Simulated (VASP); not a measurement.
## TiO2 (Anatase): X-ray absorption with a core hole

Wanted: the near-edge structure of TiO2 (Anatase). The cell is of the anatase type, one of the forms listed for this formula. The start is a cell from a database of measured crystal structures.

Method: PBE, no spin polarisation; plane waves and PAW (Ti_sv, O), in the first sound run; inputs show where later runs differ, in VASP 6.6.1.

**1. The host crystal**

The structure is tetragonal, space group I4_1/amd (No. 141). The conventional cell has a = 3.784 Å, b = 3.784 Å, c = 9.515 Å, α = 90.00°, β = 90.00°, γ = 90.00°. Nearest to Ti lie 6 O at 1.93 to 1.98 Å. O has 3 Ti at 1.93 to 1.98 Å nearest. Farther neighbours and most contacts between anions are not listed.

**2. Relaxation**

The atoms are relaxed first inside the given cell, which is kept (ISIF = 2), since local probes depend on the positions.

INCAR reads:

```
SYSTEM = TiO2
PREC = Accurate
ENCUT = 520
EDIFF = 1E-06
NELM = 100
ISMEAR = 0
SIGMA = 0.05
LREAL = .FALSE.
ALGO = Normal
GGA = PE
NBANDS = 30
LASPH = .TRUE.
LWAVE = .FALSE.
LCHARG = .FALSE.
KPAR = 8
IBRION = 2
NSW = 60
ISIF = 2
EDIFFG = -0.01
```

POSCAR reads:

```
TiO2
1.0
   -1.8921000000      1.8921000000      4.7573000000
    1.8921000000     -1.8921000000      4.7573000000
    1.8921000000      1.8921000000     -4.7573000000
Ti O
2 4
Direct
    0.0000000000      0.0000000000      0.0000000000
    0.7500000000      0.2500000000      0.5000000000
    0.2081000000      0.2081000000      0.0000000000
    0.9581000000      0.4581000000      0.5000000000
    0.5419000000      0.0419000000      0.5000000000
    0.7919000000      0.7919000000      0.0000000000
```

KPOINTS reads:

```
Automatic mesh
0
Gamma
8 8 8
0 0 0
```

The projector-augmented-wave data sets are Ti_sv and O (PBE family, release 64).

The run is started by

```bash
> mpirun -np 8 vasp_std
```

What it wrote:

```text
[banner, memory and clock lines left out]
running    8 mpi-ranks, on    1 nodes
 distrk:  each k-point on    1 cores,    8 groups
 distr:  one band on    1 cores,    1 groups

 POSCAR found type information on POSCAR TiO
 POSCAR found :  2 types and       6 ions
|                                                                             |
|           W    W    AA    RRRRR   N    N  II  N    N   GGGG   !!!           |
|           W    W   A  A   R    R  NN   N  II  NN   N  G    G  !!!           |
|           W    W  A    A  R    R  N N  N  II  N N  N  G       !!!           |
|           W WW W  AAAAAA  RRRRR   N  N N  II  N  N N  G  GGG   !            |
|           WW  WW  A    A  R   R   N   NN  II  N   NN  G    G                |
|           W    W  A    A  R    R  N    N  II  N    N   GGGG   !!!           |
|                                                                             |
|     For optimal performance we recommend to set                             |
|       NCORE = 2 up to number-of-cores-per-socket                            |
|     NCORE specifies how many cores store one orbital (NPAR=cpu/NCORE).      |
|     This setting can greatly improve the performance of VASP for DFT.       |
|     The default, NCORE=1 might be grossly inefficient on modern             |
|     multi-core architectures or massively parallel machines. Do your        |
|     Unfortunately you need to use the default for GW and RPA                |
|     calculations (for HF NCORE is supported but not extensively tested      |
|     yet).                                                                   |
|                                                                             |

 LDA part: xc-table for (Slater+PW92), standard interpolation
 POSCAR, INCAR and KPOINTS ok, starting setup
 FFT: planning ... GRIDC
 FFT: planning ... GRID_SOFT
 FFT: planning ... GRID
 WAVECAR not read
 entering main loop
       N       E                     dE             d eps       ncg     rms          rms(c)
DAV:   1     0.679375507628E+03    0.67938E+03   -0.24773E+04  3540   0.186E+03
DAV:   2     0.386066512339E+02   -0.64077E+03   -0.61068E+03  3926   0.551E+02
DAV:   3    -0.658233589142E+02   -0.10443E+03   -0.10207E+03  5148   0.205E+02
DAV:   4    -0.707942834667E+02   -0.49709E+01   -0.49642E+01  5056   0.454E+01
DAV:   5    -0.710139237271E+02   -0.21964E+00   -0.21960E+00  4904   0.754E+00    0.322E+01
DAV:   6    -0.542114787568E+02    0.16802E+02   -0.10391E+02  4588   0.978E+01    0.115E+01
DAV:   7    -0.539739032244E+02    0.23758E+00   -0.15185E+01  4554   0.321E+01    0.855E+00
DAV:   8    -0.538855596181E+02    0.88344E-01   -0.26509E+00  4212   0.163E+01    0.320E+00
DAV:   9    -0.538240507364E+02    0.61509E-01   -0.58019E-01  4990   0.669E+00    0.109E+00
DAV:  10    -0.538301116218E+02   -0.60609E-02   -0.80502E-02  4082   0.226E+00    0.524E-01
DAV:  11    -0.538258202544E+02    0.42914E-02   -0.29352E-02  4600   0.115E+00    0.120E-01
DAV:  12    -0.538258192898E+02    0.96460E-06   -0.30490E-03  4056   0.546E-01    0.815E-02
DAV:  13    -0.538257668368E+02    0.52453E-04   -0.22928E-04  4132   0.166E-01    0.161E-02
DAV:  14    -0.538257757818E+02   -0.89450E-05   -0.55288E-05  4992   0.656E-02    0.161E-02
DAV:  15    -0.538257741648E+02    0.16169E-05   -0.21787E-05  4468   0.433E-02    0.254E-03
DAV:  16    -0.538257741194E+02    0.45463E-07   -0.78021E-07  1956   0.974E-03
   1 F= -.53825774E+02 E0= -.53825774E+02  d E =-.538258E+02
 curvature:   0.00 expect dE= 0.000E+00 dE for cont linesearch  0.000E+00
 trial: gam= 0.00000 g(F)=  0.300E-02 g(S)=  0.000E+00 ort = 0.000E+00 (trialstep = 0.100E+01)
 search vector abs. value=  0.300E-02
 bond charge predicted
       N       E                     dE             d eps       ncg     rms          rms(c)
DAV:   1    -0.538265668919E+02   -0.79273E-03   -0.82661E-01  3540   0.524E+00    0.129E-01
DAV:   2    -0.538277768937E+02   -0.12100E-02   -0.14001E-02  3984   0.782E-01    0.982E-02
DAV:   3    -0.538276879054E+02    0.88988E-04   -0.44097E-04  4806   0.135E-01    0.665E-02
DAV:   4    -0.538276325040E+02    0.55401E-04   -0.25424E-04  3834   0.124E-01    0.122E-02
DAV:   5    -0.538276351309E+02   -0.26269E-05   -0.51891E-05  3944   0.507E-02    0.818E-03
DAV:   6    -0.538276348022E+02    0.32863E-06   -0.21720E-06  2540   0.121E-02
   2 F= -.53827635E+02 E0= -.53827635E+02  d E =-.186068E-02
 trial-energy change:   -0.001861  1 .order   -0.001872   -0.002998   -0.000747
 step:   1.3459(harm=  1.3317)  dis= 0.00809  next Energy=   -53.827763 (dE=-0.199E-02)
 bond charge predicted
       N       E                     dE             d eps       ncg     rms          rms(c)
DAV:   1    -0.538276289971E+02    0.61337E-05   -0.98916E-02  3540   0.181E+00    0.435E-02
DAV:   2    -0.538277741571E+02   -0.14516E-03   -0.16762E-03  3978   0.270E-01    0.335E-02
DAV:   3    -0.538277636899E+02    0.10467E-04   -0.52327E-05  4748   0.455E-02    0.225E-02
DAV:   4    -0.538277573387E+02    0.63511E-05   -0.30590E-05  3852   0.428E-02    0.389E-03
DAV:   5    -0.538277576283E+02   -0.28954E-06   -0.61497E-06  2930   0.176E-02
   3 F= -.53827758E+02 E0= -.53827758E+02  d E =-.198351E-02
 curvature:  -0.66 expect dE=-0.137E-06 dE for cont linesearch -0.137E-06
 trial: gam= 0.00000 g(F)=  0.206E-06 g(S)=  0.000E+00 ort =-0.249E-04 (trialstep = 0.107E+01)
 search vector abs. value=  0.206E-06
 reached required accuracy - stopping structural energy minimisation
```

Run time: 56 s. Hardware: 8 MPI ranks of Intel Xeon 6975P-C (Granite Rapids), shared host; peak memory 2.8 GiB.

The logs omit lines about the potential files and the build; timing stands in the text.

From OUTCAR (step 2):

```text
ion  position               nearest neighbor table
   1  0.000  0.000  0.000-   5 1.93   4 1.93   5 1.93   4 1.93   3 1.98   6 1.98
   2  0.750  0.250  0.500-   6 1.93   3 1.93   6 1.93   3 1.93   4 1.98   5 1.98
   3  0.208  0.208  0.000-   2 1.93   2 1.93   1 1.98
   4  0.958  0.458  0.500-   1 1.93   1 1.93   2 1.98
   5  0.542  0.042  0.500-   1 1.93   1 1.93   2 1.98
   6  0.792  0.792  0.000-   2 1.93   2 1.93   1 1.98

  LATTYP: Found a body centered tetragonal cell.
 ALAT       =     3.7842000000
 C/A-ratio  =     2.5142962846

 Subroutine GETGRP returns: Found 16 space group operations
 (whereof  8 operations were pure point group operations)

The static configuration has the point symmetry D_2d.
 The point group associated with its full space group is D_4h.

 Found     59 irreducible k-points:

   k-points           NKPTS =     59   k-points in BZ     NKDIM =     59   number of bands    NBANDS=     30

   dimension x,y,z NGX =    42 NGY =   42 NGZ =   42
   dimension x,y,z NGXF=    84 NGYF=   84 NGZF=   84

   ENCUT  =  520.0 eV  38.22 Ry    6.18 a.u.  10.15 10.15 10.15*2*pi/ulx,y,z

   NELECT =      48.0000    total number of electrons

 k-points in reciprocal lattice and weights: Automatic mesh
   0.00000000  0.00000000  0.00000000       0.002
   0.12500000  0.00000000  0.00000000       0.016
   0.25000000  0.00000000  0.00000000       0.016
   0.37500000  0.00000000 -0.00000000       0.016
   0.50000000  0.00000000  0.00000000       0.008
   0.12500000  0.12500000  0.00000000       0.016
   0.25000000  0.12500000 -0.00000000       0.031
   0.37500000  0.12500000  0.00000000       0.031
   0.50000000  0.12500000 -0.00000000       0.031
[...]
-0.37500000 -0.37500000  0.37500000       0.004
   0.50000000  0.50000000  0.50000000       0.002

 average (electrostatic) potential at core
       1 -77.1253       2 -77.1253       3 -70.3117       4 -70.3117       5 -70.3117
       6 -70.3117

 E-fermi :   3.7384

 k-point     1 :       0.0000    0.0000    0.0000
  band No.  band energies     occupation
    ...
     20       2.6329      2.00000
     21       2.6357      2.00000
     22       2.6357      2.00000
     23       2.9300      2.00000
     24       2.9300      2.00000
     25       5.4979      0.00000
     26       6.2357      0.00000
     27       7.3364      0.00000
     28       7.3364      0.00000
     29       7.3764      0.00000
    ...

 k-point     2 :       0.1250    0.0000    0.0000
  band No.  band energies     occupation
    ...
     20       2.2855      2.00000
     21       2.5272      2.00000
     22       2.6344      2.00000
     23       2.7216      2.00000
     24       2.9488      2.00000
     25       5.8528      0.00000
     26       6.2971      0.00000
     27       6.9563      0.00000
     28       7.1338      0.00000
     29       7.2968      0.00000
    ...

 k-point     3 :       0.2500    0.0000    0.0000
  band No.  band energies     occupation
    ...
     20       1.7346      2.00000
     21       2.0487      2.00000
     22       2.6036      2.00000
     23       2.6104      2.00000
     24       2.8794      2.00000
     25       6.3552      0.00000
     26       6.6246      0.00000
     27       6.6979      0.00000
     28       6.9757      0.00000
     29       7.2336      0.00000
    ...

  Total        2.3287875      2.3287875      2.2791001      0.0000000      0.0000000      0.0000000
  in kB       54.7686119     54.7686119     53.6000605      0.0000000      0.0000000      0.0000000
  external PRESSURE =      54.3790948 kB  Pullay stress =       0.0000000 kB

  energy-cutoff  :      520.00
  volume of cell :       68.13
      direct lattice vectors                 reciprocal lattice vectors
    -1.892100000  1.892100000  4.757300000     0.000000000  0.264256646  0.105101633
     1.892100000 -1.892100000  4.757300000     0.264256646  0.000000000  0.105101633
     1.892100000  1.892100000 -4.757300000     0.264256646  0.264256646  0.000000000

 POSITION                                       TOTAL-FORCE (eV/Angst)
 -----------------------------------------------------------------------------------
      0.00000      0.00000      0.00000         0.000000      0.000000     -0.000000
      0.00000      1.89210      2.37865         0.000000      0.000000     -0.000000
      0.00000      0.00000      1.98808        -0.000000     -0.000000     -0.001033
      0.00000      1.89210      4.36673        -0.000000     -0.000000     -0.001033
      0.00000      1.89210      0.39057         0.000000      0.000000      0.001033
      0.00000      0.00000      7.52652        -0.000000     -0.000000      0.001033
 -----------------------------------------------------------------------------------
    total drift:                               -0.000000     -0.000000      0.000000

  FREE ENERGIE OF THE ION-ELECTRON SYSTEM (eV)
  ---------------------------------------------------
  free  energy   TOTEN  =       -53.8277576283 eV

  energy  without entropy=      -53.8277576283  energy(sigma->0) =      -53.82775763

 reached required accuracy - stopping structural energy minimisation

[... 3 further parts left out ...]
```

The run keeps the 16 symmetry operations of its start, so it cannot find a distortion of lower symmetry.

The steps of the relaxation:

```
step  energy less that of the first step (eV)  largest force (eV/Å)
   1                                   0.0000                0.1246
   2                                  -0.0019                0.0310
   3                                  -0.0020                0.0010
```

Final coordinates:

```
Ti O
1.0
    -1.89210    1.89210    4.75730
     1.89210   -1.89210    4.75730
     1.89210    1.89210   -4.75730
Ti O
2 4
Direct
  0.00000 0.00000 0.00000
  0.75000 0.25000 0.50000
  0.20895 0.20895 0.00000
  0.95895 0.45895 0.50000
  0.54105 0.04105 0.50000
  0.79105 0.79105 0.00000
```

Numbers from this step:

| Item | Value |
| --- | --- |
| free energy (TOTEN) | -53.8278 eV |
| Fermi energy | 3.738 eV |
| pressure | 5.438 GPa |

At PBE, with these data sets, the largest force is down to 0.0010 eV/Å.

(Part 1 of 4 ends here.)

[Lines on the potential files, build, host, timing and source positions are cut from VASP's logs without a mark.]

[Logs are printed without paths, hosts, clocks, repeated set-up lines and the standing remarks that a program may print on its own settings, such as how far it seeks lower states.]

[Hosts, paths, dates, database ids (printed as entryN), source tags and the programs' standing remarks are cut or masked in the printed files.]
